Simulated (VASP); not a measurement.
# AlNi₃: relaxation of the cell

AlNi₃, Pm-3m (no. 221), 4 atoms in the cell. PBEsol; PAW potentials Ni, Al (PBE set).

## Input

INCAR.step1:
```
SYSTEM = AlNi3
PREC = Accurate
ENCUT = 490
EDIFF = 1E-8
ISMEAR = 1
SIGMA = 0.2
LREAL = .FALSE.
LASPH = .TRUE.
ALGO = Normal
NELM = 120
LWAVE = .FALSE.
LCHARG = .FALSE.
GGA = PS
ISPIN = 2
MAGMOM = 1 1 1 0
LORBIT = 11
LMAXMIX = 4
IBRION = 2
ISIF = 3
NSW = 60
EDIFFG = -0.005
KPAR = 4
```

INCAR.step2, as INCAR.step1 but for:
```
- IBRION = 2
- EDIFFG = -0.005
+ IBRION = 1
+ EDIFFG = -0.001
```

KPOINTS:
```
k-points
0
Gamma
  12 12 12
```

POSCAR.step1:
```
AlNi3
1.0
    3.5230547267      0.0000000000      0.0000000000
    0.0000000000      3.5230547267      0.0000000000
    0.0000000000      0.0000000000      3.5230547267
Ni Al
3 1
Direct
    0.5000000000      0.5000000000      0.0000000000
    0.5000000000      0.0000000000      0.5000000000
    0.0000000000      0.5000000000      0.5000000000
    0.0000000000      0.0000000000      0.0000000000
```

Commands (each step's output is kept before the next begins):
```
cat potpaw_PBE.64/Ni/POTCAR potpaw_PBE.64/Al/POTCAR > POTCAR
cp INCAR.step1 INCAR
cp POSCAR.step1 POSCAR
mpirun -np 4 vasp_std > vasp.out
cp CONTCAR POSCAR
cp INCAR.step2 INCAR
mpirun -np 4 vasp_std > vasp.out
```

## Result

- Volume (A^3): 43.591
- Pressure left (GPa): 0.01
- Ionic steps: 4
- SCF steps in all: 58

Ionic steps (each pass sets up its plane waves anew for its first cell):

| Pass | Step | Energy (eV) | Volume (A^3/atom) | Pressure (GPa) | SCF steps |
|---|---|---|---|---|---|
| 1 | 1 | -24.29036 | 10.9320 | -0.62 | 18 |
| 1 | 2 | -24.29038 | 10.8655 | 0.62 | 11 |
| 1 | 3 | -24.29063 | 10.8977 | 0.01 | 11 |
| 2 | 4 | -24.29061 | 10.8977 | 0.01 | 18 |

The volume after each pass is 10.8977, 10.8977 A^3/atom.

Limits: The moments start parallel; another order may lie lower.

VASP 6.6.1 took 181 s on 4 cores (Intel Xeon Platinum 8259CL @ 2.50GHz (Skylake/Cascade Lake)), a shared host.
